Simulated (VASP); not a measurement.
# NaMoO3 (Pm-3m) in VASP: single point with PBEsol

Aim: the single point of NaMoO3 with PBEsol.

Everything below comes from runs of VASP 6.6.1. Logs are shortened: lines on timing, memory, paths and dates and some standing lists are left out, and cuts for length are marked.

### Step 1. The cell of the first run

Symmetry: Pm-3m, No. 221, cubic system. The conventional cell has a = 3.860 Å, b = 3.860 Å, c = 3.860 Å, α = 90.00°, β = 90.00°, γ = 90.00°. Within 3.6 Å of Na (site symmetry m-3m) lie 12 O at 2.73 Å and 8 Mo at 3.34 Å. Within 2.6 Å of Mo (site symmetry m-3m) lie 6 O at 1.93 Å. Within 2.6 Å of O (site symmetry 4/mmm) lie 2 Mo at 1.93 Å.

### Step 2. Single point, PBEsol, collinear spin, ferromagnetic start

The input, INCAR:

```
SYSTEM = NaMoO3
  ALGO = Normal
  EDIFF = 1E-7
  ENCUT = 520
  GGA = PS
  ISIF = 2
  ISMEAR = -1
  ISPIN = 2
  LASPH = .True.
  LCHARG = .False.
  LMAXMIX = 4
  LORBIT = 11
  LREAL = .False.
  LWAVE = .False.
  MAGMOM = 0 1 0 0 0
  NBANDS = 32
  NELM = 150
  PREC = Accurate
  SIGMA = 0.02
```

The input, KPOINTS:

```
k-points
0
Gamma
  6 6 6
  0 0 0
```

The input, POSCAR:

```
NaMoO3
1.0
    3.8604759233      0.0000000000      0.0000000000
    0.0000000000      3.8604759233      0.0000000000
    0.0000000000      0.0000000000      3.8604759233
Na Mo O
1 1 3
Direct
    0.5000000000      0.5000000000      0.5000000000
    0.0000000000      0.0000000000      0.0000000000
    0.5000000000      0.0000000000      0.0000000000
    0.0000000000      0.5000000000      0.0000000000
    0.0000000000      0.0000000000      0.5000000000
```

Potentials or basis: VASP PAW PBE potentials, release 64 (Na_pv, Mo_sv, O).

Run with:

```
$ cat potpaw_PBE.64/Na_pv/POTCAR potpaw_PBE.64/Mo_sv/POTCAR potpaw_PBE.64/O/POTCAR > POTCAR
$ mpirun -np 1 vasp_std > vasp.out
```

OUTCAR:

```text
SYSTEM = NaMoO3
   EDIFF = 1E-7
   ENCUT = 520
   GGA = PS
   ISIF = 2
   ISMEAR = -1
   ISPIN = 2
   LASPH = .True.
   LORBIT = 11
   LREAL = .False.
   NELM = 150
   PREC = Accurate

 ion  position               nearest neighbor table
   1  0.500  0.500  0.500-
   2  0.000  0.000  0.000-   3 1.93   4 1.93   5 1.93   5 1.93   4 1.93   3 1.93
   3  0.500  0.000  0.000-   2 1.93   2 1.93
   4  0.000  0.500  0.000-   2 1.93   2 1.93
   5  0.000  0.000  0.500-   2 1.93   2 1.93

  LATTYP: Found a simple cubic cell.
 ALAT       =     3.8604759233

  Lattice vectors:

 A1 = (   3.8604759233,   0.0000000000,   0.0000000000)
 A2 = (   0.0000000000,   3.8604759233,   0.0000000000)
 A3 = (   0.0000000000,   0.0000000000,   3.8604759233)

Analysis of symmetry for initial positions (statically):
=====================================================================
 Subroutine PRICEL returns:
 Original cell was already a primitive cell.

 Routine SETGRP: Setting up the symmetry group for a
 simple cubic supercell.

 Subroutine GETGRP returns: Found 48 space group operations
 (whereof 48 operations were pure point group operations)
 out of a pool of 48 trial point group operations.

The static configuration has the point symmetry O_h .

Analysis of symmetry for dynamics (positions and initial velocities):
=====================================================================
 Subroutine PRICEL returns:
 Original cell was already a primitive cell.

 Routine SETGRP: Setting up the symmetry group for a
 simple cubic supercell.

 Subroutine GETGRP returns: Found 48 space group operations
 (whereof 48 operations were pure point group operations)
 out of a pool of 48 trial point group operations.

The dynamic configuration has the point symmetry O_h .

Analysis of structural, dynamic, and magnetic symmetry:
=====================================================================
 Subroutine PRICEL returns:
 Original cell was already a primitive cell.

 Routine SETGRP: Setting up the symmetry group for a
 simple cubic supercell.

 Subroutine GETGRP returns: Found 48 space group operations
 (whereof 48 operations were pure point group operations)
 out of a pool of 48 trial point group operations.

The overall configuration has the point symmetry O_h .

 Subroutine INISYM returns: Found 48 space group operations
 (whereof 48 operations are pure point group operations),
 and found     1 'primitive' translations

----------------------------------------------------------------------------------------

                                     Primitive cell

  volume of cell :      57.5337

  direct lattice vectors                    reciprocal lattice vectors
     3.860475923  0.000000000  0.000000000     0.259035419  0.000000000  0.000000000
     0.000000000  3.860475923  0.000000000     0.000000000  0.259035419  0.000000000
     0.000000000  0.000000000  3.860475923     0.000000000  0.000000000  0.259035419

  length of vectors
     3.860475923  3.860475923  3.860475923     0.259035419  0.259035419  0.259035419

  position of ions in fractional coordinates (direct lattice)
     0.500000000  0.500000000  0.500000000
     0.000000000  0.000000000  0.000000000
     0.500000000  0.000000000  0.000000000
     0.000000000  0.500000000  0.000000000
     0.000000000  0.000000000  0.500000000

  ion indices of the primitive-cell ions
   primitive index   ion index
                 1           1
                 2           2
                 3           3
                 4           4
                 5           5

----------------------------------------------------------------------------------------

 KPOINTS: k-points

Automatic generation of k-mesh.
 Grid dimensions read from file:
 generate k-points for:    6    6    6

 Generating k-lattice:

  Cartesian coordinates                     Fractional coordinates (reciprocal lattice)
     0.043172570  0.000000000  0.000000000     0.166666667  0.000000000  0.000000000
     0.000000000  0.043172570  0.000000000     0.000000000  0.166666667  0.000000000
     0.000000000  0.000000000  0.043172570     0.000000000  0.000000000  0.166666667

  Length of vectors
     0.043172570  0.043172570  0.043172570

  Shift w.r.t. Gamma in fractional coordinates (k-lattice)
     0.000000000  0.000000000  0.000000000

 Subroutine IBZKPT returns following result:
 ===========================================

 Found     20 irreducible k-points:

 Following reciprocal coordinates:
            Coordinates               Weight
  0.000000  0.000000  0.000000      1.000000
  0.166667  0.000000  0.000000      6.000000
  0.333333  0.000000  0.000000      6.000000
  0.500000  0.000000  0.000000      3.000000
  0.166667  0.166667  0.000000     12.000000
  0.333333  0.166667  0.000000     24.000000
[... 12 lines left out ...]
  0.500000  0.500000  0.333333      6.000000
  0.500000  0.500000  0.500000      1.000000
   k-points           NKPTS =     20   k-points in BZ     NKDIM =     20   number of bands    NBANDS=     32
   number of dos      NEDOS =    301   number of ions     NIONS =      5
   total plane-waves  NPLWV =  27000
   dimension x,y,z NGX =    30 NGY =   30 NGZ =   30
   dimension x,y,z NGXF=    60 NGYF=   60 NGZF=   60
   ions per type =               1   1   3
   NGX,Y,Z   is equivalent  to a cutoff of  12.92, 12.92, 12.92 a.u.
   NGXF,Y,Z  is equivalent  to a cutoff of  25.84, 25.84, 25.84 a.u.
 SYSTEM =  NaMoO3
   PREC   = accura    normal or accurate (medium, high low for compatibility)
   ISTART =      0    job   : 0-new  1-cont  2-samecut
   ICHARG =      2    charge: 1-file 2-atom 10-const
   ISPIN  =      2    spin polarized calculation?
   LNONCOLLINEAR =      F non collinear calculations
   LSORBIT =      F    spin-orbit coupling
   LASPH  =      T    aspherical Exc in radial PAW
   ENCUT  =  520.0 eV  38.22 Ry    6.18 a.u.   7.18  7.18  7.18*2*pi/ulx,y,z
   NELM   =    150;   NELMIN=  2; NELMDL= -5     # of ELM steps
   EDIFF  = 0.1E-06   stopping-criterion for ELM
   LREAL  =      F    real-space projection
   EDIFFG = 0.1E-05   stopping-criterion for IOM
   NSW    =      0    number of steps for IOM
   IBRION =     -1    ionic relax: 0-MD 1-quasi-New 2-CG
   NFREE  =      0    steps in history (QN), initial steepest desc. (CG)
   ISIF   =      2    stress and relaxation
   ISYM   =      2    0-nonsym 1-usesym 2-fastsym
   POTIM  = 0.5000    time-step for ionic-motion
   TEBEG  =    0.0;   TEEND  =   0.0 temperature during run
   PSTRESS=    0.0 pullay stress
   NELECT =      39.0000    total number of electrons
   NUPDOWN=      -1.0000    fix difference up-down
   EMIN   =  10.00;   EMAX   =-10.00  energy-range for DOS
   EFERMI =   0.00;   METHOD = LEGACY
   ISMEAR =    -1;   SIGMA  =   0.02  broadening in eV -4-tet -1-fermi 0-gaus
   EFERMI_NEDOS =   21; number of points for ismear=-14 and -15
   IALGO  =     38    algorithm
   IMIX   =      4    mixing-type and parameters
     AMIX     =   0.40;   BMIX     =  1.00
     AMIX_MAG =   1.60;   BMIX_MAG =  1.00
  volume/ion in A,a.u.               =      11.51        77.65
  Fermi-wavevector in a.u.,A,eV,Ry     =   1.438099  2.717613 28.138608  2.068129
  Thomas-Fermi vector in A             =   2.557104
   LORBIT       =     11    0 simple, 1 ext, 2 COOP (PROOUT), +10 PAW based schemes
   GGA     = PS    functional components
   LHFCALC =     F    Hartree Fock is set to
   AEXX    =    0.0000 exact exchange contribution
   IVDW    =     0    specifies the selected vdW correction
   LEPSILON=     F    determine dielectric tensor
   LRPA    =     F    only Hartree local field effects (RPA)
 spin polarized calculation
  energy-cutoff  :      520.00
  volume of cell :       57.53
 maximum number of plane-waves:      1596
 NGX is ok and might be reduce to    30
   NGX = 15   NGY = 15   NGZ = 15

 number of electron      39.0000032 magnetization       0.1472145

 number of electron      39.0000034 magnetization      -0.0455051

 Free energy of the ion-electron system (eV)
  ---------------------------------------------------
  ext. energy  EPLUGINS =         0.00000000
  ---------------------------------------------------
  free energy    TOTEN  =       -39.23944943 eV

  energy without entropy =      -39.23538089  energy(sigma->0) =      -39.23741516

 E-fermi :   5.6581     XC(G=0): -10.9844

 val. band max:        5.6570568967   @ k =   0.1667   0.1667   0.0000
 cond. band min:       5.6754694047   @ k =   0.3333   0.1667   0.1667
 fundamental gap:      0.0184125080
 Fermi energy:         5.6581223394

 spin component 1

 k-point     1 :       0.0000    0.0000    0.0000
  band No.  band energies     occupation
      1     -57.1094      1.00000
      2     -31.2866      1.00000
      3     -31.2866      1.00000
      4     -31.2866      1.00000
      5     -17.9968      1.00000
      6     -17.9968      1.00000
[... 669 lines left out ...]
     30      16.3299      0.00000
     31      16.3299      0.00000
 Fermi energy:         5.6581223394

 spin component 2

 k-point     1 :       0.0000    0.0000    0.0000
  band No.  band energies     occupation
      1     -57.1350      1.00000
      2     -31.3142      1.00000
      3     -31.3142      1.00000
      4     -31.3142      1.00000
      5     -17.9968      1.00000
      6     -17.9968      1.00000
[... 669 lines left out ...]
     30      16.3270      0.00000
     31      16.3270      0.00000
 [bands above 31 left out]

------------------------ aborting loop because EDIFF is reached ----------------------------------------

  FORCE on cell =-STRESS in cart. coord.  units (eV):
  Direction    XX          YY          ZZ          XY          YZ          ZX
  --------------------------------------------------------------------------------------
  -------------------------------------------------------------------------------------
  Total        0.1085503      0.1085503      0.1085503     -0.0000000      0.0000000      0.0000000
  in kB        3.0228663      3.0228663      3.0228663     -0.0000000      0.0000000      0.0000000
  external PRESSURE =       3.0228663 kB  Pullay stress =       0.0000000 kB

 VOLUME and BASIS-vectors are now :
 -----------------------------------------------------------------------------
  energy-cutoff  :      520.00
  volume of cell :       57.53
      direct lattice vectors                 reciprocal lattice vectors
     3.860475923  0.000000000  0.000000000     0.259035419  0.000000000  0.000000000
     0.000000000  3.860475923  0.000000000     0.000000000  0.259035419  0.000000000
     0.000000000  0.000000000  3.860475923     0.000000000  0.000000000  0.259035419

 POSITION                                       TOTAL-FORCE (eV/Angst)
 -----------------------------------------------------------------------------------
      1.93024      1.93024      1.93024         0.000000      0.000000      0.000000
      0.00000      0.00000      0.00000         0.000000      0.000000      0.000000
      1.93024      0.00000      0.00000         0.000000      0.000000      0.000000
      0.00000      1.93024      0.00000         0.000000      0.000000      0.000000
      0.00000      0.00000      1.93024         0.000000      0.000000      0.000000
 -----------------------------------------------------------------------------------
    total drift:                                0.000000     -0.000000      0.000000

  FREE ENERGIE OF THE ION-ELECTRON SYSTEM (eV)
  ---------------------------------------------------
  free  energy   TOTEN  =       -39.2394494271 eV

  energy  without entropy=      -39.2353808928  energy(sigma->0) =      -39.23741516

 total charge

# of ion       s       p       d       tot
------------------------------------------
    1        0.032   5.975   0.000   6.007
    2        2.367   6.360   3.720  12.447
    3        1.564   3.476   0.000   5.040
    4        1.564   3.476   0.000   5.040
    5        1.564   3.476   0.000   5.040
--------------------------------------------------
tot          7.091  22.763   3.720  33.575

 magnetization (x)

# of ion       s       p       d       tot
------------------------------------------
    1       -0.000  -0.000   0.000  -0.000
    2       -0.000  -0.000  -0.036  -0.036
    3       -0.000  -0.001   0.000  -0.001
    4       -0.000  -0.001   0.000  -0.001
    5       -0.000  -0.001   0.000  -0.001
--------------------------------------------------
tot         -0.000  -0.004  -0.036  -0.040
```

Wall time 70 s (1 thread of Intel Xeon Platinum 8259CL at 2.50GHz (Skylake/Cascade Lake), shared host); peak memory 0.22 GiB.

What came out:

```
Free energy                                           : -39.2394 eV
Pressure                                              : 0.3 GPa
Net moment                                            : -0.05 μB per cell
Site moments                                          : Na -0.00; Mo -0.04; O -0.00 μB
Valence electrons inside the program's atomic spheres : Na 6.01; Mo 12.45; O 5.04
```

Caveat: the PAW data sets were made with another functional, which shifts forces and pressure a little.
